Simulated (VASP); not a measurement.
## MoSeS (strained database structure), PBE single-point calculation: the unnamed code's output and VASP's

```
Mo Se S
1.0
     3.21770    0.00000    0.00000
    -1.60885    2.78661    0.00000
     0.00000    0.00000   12.69335
Mo Se S
2 2 2
Direct
  0.33333 0.66667 0.05089
  0.66667 0.33333 0.55098
  0.33333 0.66667 0.68388
  0.33333 0.66667 0.41808
  0.66667 0.33333 0.92948
  0.66667 0.33333 0.17230
```

The unnamed code printed

```
SCF 1 converged in 8 iterations: F = -22658.871763 eV  dr2 = 8.11e-8
  greatest PAW one-centre occupation: 1.000 electrons in one spin orbital (limit 2), on the Se atom at site 2 (counted from 0), in its partial waves of l = 2
NSCF: frozen V_eff on 6 k-points
SCF converged after 8 iterations
Free energy (F): -22658.871763 eV
Harris-Foulkes:  -22658.871763 eV  (|F-HF|=1.24e-9)
Internal energy: -22658.871763 eV  (E = F + TS)
E sigma→0 (E₀):  -22658.871763 eV
Fermi energy:    12.036806 eV
--- Per-component energies (eV) ---
  E_band       = -976.684043
  E_kinetic    = 1337.280738
  E_local      = -9956.665782  (includes V_loc(G=0)·N_el)
  E_nonlocal   = -848.768527
  E_hartree    = 4591.956097
  E_xc         = -772.186145
  E_vxc        = -832.814133  (∫ρ·V_xc dr)
  E_paw        = -11425.593539  (= ΣΔE_a)
  E_vpaw       = 140.364362  (= ΣTr[D̂ρ^β])
  E_aug_tail   = -0.001110  (compensation charges beyond the density's cutoff)
  E_ewald      = -5584.893496
  E_smearing   = -0.000000  (= −TS)
  E_closure    = 0.000000  (closes the sum)
  Σ components = -22658.871763   (vs F -22658.871763, Δ=0.00e0)
--- Forces (eV/Å), atoms counted from 1 ---
  atom   1  Mo    -0.00000000     0.00000000     0.00050597
  atom   2  Mo    -0.00000000    -0.00000000    -0.00035525
  atom   3  Se     0.00000000     0.00000000     0.21310311
  atom   4  Se     0.00000000     0.00000000    -0.21375768
  atom   5  S     -0.00000000     0.00000000    -0.10855063
  atom   6  S     -0.00000000    -0.00000000     0.10905380
  max |Σ_I F_I| component: 6.78e-7 eV/Å
--- Stress (GPa, compression-positive) ---
        3.612624      -0.000000      -0.000000
       -0.000000       3.612624       0.000000
       -0.000000      -0.000000       4.015276
  P = ⅓ Tr σ = 3.7468 GPa (37.468 kbar)
--- Band table (eV; the first three rows and the last of 38) ---
  k-point 0: bands = ["-49.9902", "-49.1873", "-35.8631", "-35.8631", "-35.8628", "-35.8628", "-35.8245", "-35.8245", "-35.8236", "-35.8236", "-35.8101", "-35.8083", "-24.1074", "-23.9437", "-23.9437", "-23.3971", "-23.1269", "-23.1269", "-3.2280", "-2.9036", "-2.1133", "-1.6718", "5.0029", "6.1839", "8.1626", "8.1626", "8.3078", "9.2696", "9.2696", "9.5319", "9.5319", "10.5747", "10.5747", "10.6026", "10.6793", "11.7083", "13.5633", "13.5633", "13.8511", "13.8511", "14.6653"]
  k-point 1: bands = ["-49.9902", "-49.1873", "-35.8631", "-35.8631", "-35.8628", "-35.8628", "-35.8245", "-35.8245", "-35.8236", "-35.8236", "-35.8101", "-35.8083", "-24.1073", "-23.9437", "-23.9437", "-23.3971", "-23.1269", "-23.1269", "-3.1810", "-2.9918", "-1.9542", "-1.7938", "5.2342", "5.7729", "8.1626", "8.1626", "9.1929", "9.2692", "9.2692", "9.3260", "9.5325", "9.5325", "10.5742", "10.5742", "11.4505", "11.5029", "13.5623", "13.5623", "13.8540", "13.8540", "14.6694"]
  k-point 2: bands = ["-49.9880", "-49.1852", "-35.8631", "-35.8628", "-35.8627", "-35.8624", "-35.8246", "-35.8246", "-35.8238", "-35.8236", "-35.8100", "-35.8081", "-24.1029", "-23.9668", "-23.9490", "-23.3921", "-23.1497", "-23.1321", "-3.1278", "-2.8002", "-2.0549", "-1.6313", "5.1194", "6.3067", "7.9459", "8.1134", "8.2653", "9.1133", "9.1723", "9.2666", "9.6384", "10.2082", "10.4032", "10.6181", "10.9712", "11.5326", "13.4666", "13.6734", "13.7348", "13.7405", "14.3882"]
  k-point 37: bands = ["-49.9535", "-49.1512", "-35.8604", "-35.8595", "-35.8593", "-35.8592", "-35.8266", "-35.8260", "-35.8252", "-35.8243", "-35.8072", "-35.8050", "-24.1978", "-24.1564", "-24.0314", "-23.3767", "-23.3379", "-23.3129", "-1.1513", "-0.9972", "-0.6254", "-0.6146", "5.5403", "6.2267", "6.3308", "6.7354", "6.8723", "7.1702", "7.3644", "7.7202", "8.4400", "8.4919", "8.8207", "9.2206", "10.8284", "11.5462", "12.3931", "13.3293", "13.9454", "13.9851", "14.3509"]
```

The two codes use different PAW datasets and cutoffs. VASP's cell holds 52 valence electrons and the unnamed code's 72. The unnamed code's stress includes a Pulay correction; VASP's doesn't.

**Question.** What does VASP give for the same cell and level of theory?

**Answer.** gap between bands v and c 0.70 eV; least direct gap 0.85 eV; pressure 3.8 GPa; largest force 0.25 eV/Å.

From OUTCAR

```
k-points           NKPTS =     38   k-points in BZ     NKDIM =     38   number of bands    NBANDS=     35

   NELECT =      52.0000    total number of electrons

   dimension x,y,z NGX =    24 NGY =   24 NGZ =   96
   dimension x,y,z NGXF=    48 NGYF=   48 NGZF=  192

  energy-cutoff  :      520.00
  volume of cell :      113.81
      direct lattice vectors                 reciprocal lattice vectors
     3.217701889  0.000000000  0.000000000     0.310780810  0.179429384  0.000000000
    -1.608850945  2.786611578  0.000000000    -0.000000000  0.358858769  0.000000000
     0.000000000  0.000000000 12.693349431     0.000000000  0.000000000  0.078781413

 k-points in reciprocal lattice and weights: KPOINTS created by Atomic Simulation Env
   0.00000000  0.00000000  0.00000000       0.003
   0.08333333 -0.00000000  0.00000000       0.021
   0.16666667  0.00000000  0.00000000       0.021
   0.25000000 -0.00000000  0.00000000       0.021
   0.33333333  0.00000000  0.00000000       0.021
   0.41666667 -0.00000000  0.00000000       0.021
   0.50000000 -0.00000000  0.00000000       0.010
   0.08333333  0.08333333  0.00000000       0.021
   ...

 E-fermi :   7.2555

 k-point     1 :       0.0000    0.0000    0.0000
  band No.  band energies     occupation
      1     -54.7649      2.00000
      2     -53.9863      2.00000
      3     -28.8849      2.00000
      4     -28.7240      2.00000
      5     -28.7240      2.00000
      6     -28.2002      2.00000
      7     -27.9328      2.00000
      8     -27.9328      2.00000
      9      -8.0008      2.00000
     10      -7.6919      2.00000
     11      -6.8990      2.00000
     12      -6.4495      2.00000
     13       0.2099      2.00000
     14       1.3857      2.00000
     15       3.3905      2.00000
     16       3.3905      2.00000
     17       3.5220      2.00000
     18       4.4954      2.00000
     19       4.4954      2.00000
     20       4.7299      2.00000
     21       4.7299      2.00000
     22       5.7745      2.00000
     23       5.7745      2.00000
     24       5.8147      2.00000
     25       5.8887      2.00000
     26       6.9179      2.00000
     27       8.7879      0.00000
     28       8.7879      0.00000
     29       9.0742      0.00000
     30       9.0742      0.00000
     31       9.8702      0.00000
     32       9.8702      0.00000
     33      10.0918      0.00000
     34      10.0918      0.00000
     35      12.1186      0.00000

 k-point     2 :       0.0833   -0.0000    0.0000
  band No.  band energies     occupation
      1     -54.7628      2.00000
      2     -53.9841      2.00000
      3     -28.8805      2.00000
      4     -28.7470      2.00000
      5     -28.7292      2.00000
      6     -28.1954      2.00000
      7     -27.9556      2.00000
      8     -27.9380      2.00000
      9      -7.9002      2.00000
     10      -7.5886      2.00000
     11      -6.8403      2.00000
     12      -6.4093      2.00000
     13       0.3267      2.00000
     14       1.5088      2.00000
     15       3.1730      2.00000
     16       3.3287      2.00000
     17       3.4931      2.00000
     18       4.3390      2.00000
     19       4.3927      2.00000
     20       4.4643      2.00000
     21       4.8366      2.00000
     22       5.4134      2.00000
     23       5.6029      2.00000
     24       5.8306      2.00000
     25       6.1779      2.00000
     26       6.7419      2.00000
     27       8.6938      0.00000
     28       8.8978      0.00000
     29       8.9581      0.00000
     30       8.9654      0.00000
     31       9.5923      0.00000
     32       9.6650      0.00000
     33       9.9332      0.00000
     34      10.0182      0.00000
     35      12.5931      0.00000

 ...

  Total        2.6235772      2.6235772      2.9354333      0.0000000      0.0000000      0.0000000
  in kB       36.9322665     36.9322665     41.3222843      0.0000000      0.0000000      0.0000000
  external PRESSURE =      38.3956057 kB  Pullay stress =       0.0000000 kB

 POSITION                                       TOTAL-FORCE (eV/Angst)
 -----------------------------------------------------------------------------------
     -0.00000      1.85774      0.64594        -0.000000      0.000000      0.000564
      1.60885      0.92887      6.99378         0.000000     -0.000000     -0.000348
     -0.00000      1.85774      8.68071         0.000000      0.000000      0.251626
     -0.00000      1.85774      5.30684         0.000000     -0.000000     -0.252299
      1.60885      0.92887     11.79817        -0.000000      0.000000     -0.096292
      1.60885      0.92887      2.18707        -0.000000      0.000000      0.096749
 -----------------------------------------------------------------------------------
    total drift:                               -0.000000      0.000000      0.000130

  FREE ENERGIE OF THE ION-ELECTRON SYSTEM (eV)
  ---------------------------------------------------
  free  energy   TOTEN  =       -41.6608407694 eV

  energy  without entropy=      -41.6608407692  energy(sigma->0) =      -41.66084077
```

Time and hardware: the PBE single point behind this (6 atoms in its input) took 2.2 min on one MPI rank of Intel Xeon Platinum 8488C. Command: `mpirun -np 1 vasp_std`. The host was shared with other jobs.
